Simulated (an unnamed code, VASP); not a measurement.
# Cross-check of TaSe2 between VASP and the unnamed code, part 2 of 2

Wanted: the spread between two codes on one cell, functional and k mesh. The structure shown is the end of the VASP relaxation below.

VASP 6.6.1 and the unnamed code.

So far: The starting structure; VASP: relaxation, PBEsol.

## 3. The unnamed code: single point, PBEsol

Level of this step: the unnamed code beside VASP: Kohn-Sham DFT, plane waves, PBEsol (unnamed code).

The unnamed code runs on its default PAW (the set named soft_2) files.

The same cell, functional, mesh and smearing now go to the unnamed code, which takes its cutoff from its data sets.

Contents of input.yaml:

```yaml
crystal:
  lattice:
    - [3.437, 0.0, 0.0]
    - [-1.7185, 2.97652931, 0.0]
    - [0.0, 0.0, 24.605]
  atoms:
    - { symbol: Se, position: [0.0, 0.0, 0.69751911] }
    - { symbol: Se, position: [0.66666667, 0.33333333, 0.56269472] }
    - { symbol: Se, position: [0.33333333, 0.66666667, 0.43730528] }
    - { symbol: Se, position: [0.0, 0.0, 0.30248089] }
    - { symbol: Ta, position: [0.33333333, 0.66666667, 0.63011309] }
    - { symbol: Ta, position: [0.66666667, 0.33333333, 0.36988691] }
hamiltonian:
  xc: pbesol
  pseudopotentials: { kind: paw }
kpoints:
  mp_grid: { grid: [9, 9, 1] }
scf:
  occupations: { method: gaussian, width: 0.05 }
  n_extra_bands: 5
efield:
  axis: 3
  dipole_correction: true
  ramp_width: 0.04
output:
  forces: true
  eigenvalues: true
```

The run is started by

```sh
$ dft run input.yaml --threads 4 --pin off --max-ram 9216MiB --backend cpu --events-out ev --progress --plain --runs-dir out
```

Numbers of over 12 decimals in the logs are rounded to 6 here.

The program printed:

```text
scf.n_extra_bands = 5 over 45 filled bands (N_el = 90.0): the run solves 50 bands
Engine: dft, aarch64-unknown-linux-gnu
Pseudopotentials: kind: paw
Pseudopotential: Se, paw, valence charge 16, recommended cutoff 420 eV (normal), Se.paw
Pseudopotential: Ta, paw, valence charge 13, recommended cutoff 420 eV (normal), Ta.paw
Functional definition: PBEsol
  exchange = pbesol_x
  correlation = pbesol_c
Crystal: 6 atoms, lattice volume = 251.717 Å³
Basis set: ecut = 420 eV, 4871 PW (Γ), exchange–correlation on 48×48×360 points (8 copies of the dense FFT grid, shifted against one another)
Bands: 50, of which v1, the nominal top of the filled ones, is band 45 counted from 1 (44 counted from 0)
Symmetry: 6 space group operations
k-points: 12 of 81 (time reversal used)
Non-local potential: Se, projectors of the file, l = 0: 2, l = 1: 2, l = 2: 3, l = 3: 1
Non-local potential: Ta, projectors of the file, l = 0: 3, l = 1: 2, l = 2: 2, l = 3: 1
PAW form: soft (Blöchl's): semilocal exchange-correlation on the pseudo side does not see the compensation charge
PAW frozen core: Se, regenerated for the run's functional, and the local potential with it (the file was generated under x = pbe(κ = 0.804, μ = 0.219515), c = pbe(β = 0.066725))
PAW frozen core: Ta, regenerated for the run's functional, and the local potential with it (the file was generated under x = pbe(κ = 0.804, μ = 0.219515), c = pbe(β = 0.066725))
PAW one-centre angular grid: Se, 590 points (default); XC on 64 Gauss nodes
PAW one-centre angular grid: Ta, 590 points (default); XC on 64 Gauss nodes
Initial density: superposition of atomic densities (neutral atoms: chi_scale 0, normalization atom), corrected by the library's trained network
Initial wavefunctions: pseudopotential atomic-orbital guess
Functional: x = pbesol(κ = 0.804, μ = 0.123457), c = pbesol(β = 0.046)
SCF iter   1: F=—  HF=-41314.607301 eV  |F-HF|=—  |Δ(HF+E_count)|=         —  Δρ=2.33e-3  dr2=3.05e-2  ethr=1.77e-3  p=0.000 e·Å  D=5.03e-14 V/Å  ΔV_dip=-0.00 eV  dr2_dipole=1.78e-6  V_vac-E_F(+/−)=5.04/5.04 eV  ⟨swp⟩=7.2  Hψ=2208  notcnv=0
efield: sawtooth ramp at fractional position 0.9800 (placed from the atoms, in the widest stretch of the axis that holds none; the zero of the levels goes with the place), width 0.0400; the density the first Hamiltonian is built on has a dipole p = 0.000 e·Å; the dipole correction subtracts the counter field D = 5.03e-14 V/Å, which shifts the + side's vacuum level by -0.00 eV against the − side's; the planar-averaged density in the ramp window peaks in size at 4.0e-5 e/Å³
preconditioner: auto → LDOS  [insulator: Δε(μ)=0.087 eV  Ē_g=7.277 eV  σ=0.050 eV  W_gap=0.50  n_scr=60 (ndim 8)  ℏωp=13.6 eV  f_vac=0.483  D(μ)=5.23/eV (n_scr^D=14)  ε∞_Penn≈4.5  β→1.0]
SCF iter   2: F=—  HF=-41314.603111 eV  |F-HF|=—  |Δ(HF+E_count)|=   4.19e-3  Δρ=9.34e-4  dr2=1.96e-3  ethr=3.39e-5  p=-0.000 e·Å  D=-5.48e-6 V/Å  ΔV_dip=0.00 eV  dr2_dipole=1.15e-6  V_vac-E_F(+/−)=4.88/4.88 eV  ⟨swp⟩=2.2  Hψ=1295  notcnv=0  defer=5
SCF iter   3: F=—  HF=-41314.601961 eV  |F-HF|=—  |Δ(HF+E_count)|=   1.15e-3  Δρ=4.24e-4  dr2=1.15e-3  ethr=2.17e-6  p=-0.000 e·Å  D=-1.65e-6 V/Å  ΔV_dip=0.00 eV  dr2_dipole=1.82e-7  V_vac-E_F(+/−)=4.85/4.85 eV  ⟨swp⟩=2.8  Hψ=1144  notcnv=0  defer=5
SCF iter   4: F=—  HF=-41314.601643 eV  |F-HF|=—  |Δ(HF+E_count)|=   3.18e-4  Δρ=1.61e-4  dr2=1.60e-4  ethr=1.28e-6  p=-0.000 e·Å  D=-9.20e-7 V/Å  ΔV_dip=0.00 eV  dr2_dipole=8.10e-9  V_vac-E_F(+/−)=4.83/4.83 eV  ⟨swp⟩=2.0  Hψ=1099  notcnv=0  defer=5
SCF iter   5: F=—  HF=-41314.601610 eV  |F-HF|=—  |Δ(HF+E_count)|=   3.27e-5  Δρ=5.71e-5  dr2=1.80e-5  ethr=1.78e-7  p=-0.000 e·Å  D=-1.67e-7 V/Å  ΔV_dip=0.00 eV  dr2_dipole=6.18e-10  V_vac-E_F(+/−)=4.81/4.81 eV  ⟨swp⟩=3.0  Hψ=1169  notcnv=0  defer=5
SCF iter   6: F=—  HF=-41314.601516 eV  |F-HF|=—  |Δ(HF+E_count)|=   9.42e-5  Δρ=1.35e-5  dr2=1.59e-6  ethr=2.00e-8  p=-0.000 e·Å  D=-1.18e-8 V/Å  ΔV_dip=0.00 eV  dr2_dipole=2.23e-10  V_vac-E_F(+/−)=4.81/4.81 eV  ⟨swp⟩=2.0  Hψ=795  notcnv=0  defer=5
SCF iter   7: F=—  HF=-41314.601516 eV  |F-HF|=—  |Δ(HF+E_count)|=   1.74e-7  Δρ=3.89e-6  dr2=1.04e-7  ethr=1.76e-9  p=0.000 e·Å  D=1.09e-7 V/Å  ΔV_dip=-0.00 eV  dr2_dipole=1.93e-10  V_vac-E_F(+/−)=4.81/4.81 eV  ⟨swp⟩=2.1  Hψ=784  notcnv=0  defer=5
SCF iter   8: F=-41314.601516 eV  HF=-41314.601516 eV  |F-HF|=1.07e-9  |Δ(HF+E_count)|=   3.60e-8  Δρ=1.31e-6  dr2=1.59e-8  ethr=1.11e-10  p=0.000 e·Å  D=4.74e-8 V/Å  ΔV_dip=-0.00 eV  dr2_dipole=2.19e-11  V_vac-E_F(+/−)=4.81/4.81 eV  ⟨swp⟩=7.7  Hψ=2443  notcnv=0
SCF 1 converged in 8 iterations: F = -41314.601516 eV  dr2 = 1.59e-8
  greatest PAW one-centre occupation: 1.000 electrons in one spin orbital (limit 2), on the Se atom at site 1 (counted from 0), in its partial waves of l = 2
SCF converged after 8 iterations
Free energy (F): -41314.601516 eV
Harris-Foulkes:  -41314.601516 eV  (|F-HF|=1.07e-9)
Internal energy: -41314.595273 eV  (E = F + TS)
E sigma→0 (E₀):  -41314.598394 eV
Entropy (-TS):   -0.006243 eV (-1.041 meV/atom)
Fermi energy:    3.765696 eV
Dipole field:    D = -0.000006 V/Å  (p = -0.000008 e·Å, saw-weighted, corrected)
Work function:   Φ+ = 4.8068 eV   Φ− = 4.8066 eV
Levels:          The Fermi level and band energies are counted from a zero that moves with the ramp; work functions are not
--- Per-component energies (eV) ---
  E_band       = -2459.988218
  E_kinetic    = 1207.951325
  E_local      = -85884.131100  (includes V_loc(G=0)·N_el)
  E_nonlocal   = -2336.635622
  E_hartree    = 42356.774298
  E_xc         = -848.590678
  E_vxc        = -801.616159  (∫ρ·V_xc dr)
  E_paw        = -24016.228598  (= ΣΔE_a)
  E_vpaw       = 640.923598  (= ΣTr[D̂ρ^β])
  E_aug_tail   = -0.002022  (compensation charges beyond the density's cutoff)
  E_efield     = 0.000000  (sawtooth field / dipole correction)
  E_vefield    = 0.000000  (∫n·V_field dr)
  E_ewald      = 28201.806031
  E_core_change = 4.461095  (= ΣΔE_core)
  E_smearing   = -0.006243  (= −TS)
  E_closure    = -0.000000  (closes the sum)
  Σ components = -41314.601516   (vs F -41314.601516, Δ=0.00e0)
--- Forces (eV/Å), atoms counted from 1 ---
  atom   1  Se     0.00000000     0.00000000     0.01180779
  atom   2  Se     0.00000000    -0.00000000     0.01968141
  atom   3  Se    -0.00000000     0.00000000    -0.01968061
  atom   4  Se     0.00000000    -0.00000000    -0.01180864
  atom   5  Ta     0.00000000    -0.00000000    -0.01237611
  atom   6  Ta    -0.00000000     0.00000000     0.01237593
  max |Σ_I F_I| component: 2.36e-7 eV/Å
--- Band table (eV; the first three rows and the last of 12) ---
  k-point 0: bands = [... 41 lower, 3.8360, 3.8360, 3.9222, 3.9222, 4.0746, 4.0746, 4.0846, 4.0846, ... 1 higher]
  k-point 1: bands = [... 41 lower, 2.4346, 3.0349, 3.1032, 3.7692, 3.9937, 4.6256, 4.8444, 4.9061, ... 1 higher]
  k-point 2: bands = [... 41 lower, 2.1383, 2.4374, 2.5204, 3.3439, 3.5131, 4.9951, 5.4218, 5.4725, ... 1 higher]
  k-point 11: bands = [... 41 lower, 0.4911, 0.7541, 0.7541, 5.0672, 5.2918, 5.2918, 5.3663, 5.3663, ... 1 higher]
```

Run time: 2.8 s. Hardware: 4 threads of Arm Neoverse V2, shared host; peak memory 0.62 GiB.

Reading the cycles: dr2 is the Hartree energy of the density residual (eV), the measure of convergence; HF is the Harris–Foulkes estimate of the energy, which meets the free energy F at convergence.

## 4. Differences

Known differences besides the potentials themselves: the data sets hold 90 valence electrons in the unnamed code (default PAW (the set named soft_2) files) and 34 in VASP; the cutoff is 420 eV in the unnamed code and 300 eV in VASP (PREC = Normal); the unnamed code makes its cores anew for this functional, VASP keeps those of its PBE data sets; VASP leaves aspherical gradient terms in its spheres out (LASPH is not set), the unnamed code keeps them. Total energies have different zeros and are not compared.

At this near-relaxed geometry the largest component of a force difference is 3 meV/Å. VASP's last cycles still show a density residual of 5e-03, so its state may not be settled.

## 5. What came out

```yaml
r_m_s_force_difference_single_point_pbesol: 1.4 meV/Å
```

The r.m.s. force difference is 1.4 meV/Å (single point, PBEsol), within the 12 meV/Å picked in this series as the mark of a large difference. How closely two codes agree says nothing of how well the functional describes the real material.

[Lines on the potential files, build, host, timing and source positions are cut from VASP's logs without a mark.]

[Logs are printed without paths, hosts, clocks, repeated set-up lines and the standing remarks that a program may print on its own settings, such as how far it seeks lower states.]

[Hosts, paths, dates, database ids (printed as entryN), source tags and the programs' standing remarks are cut or masked in the printed files.]
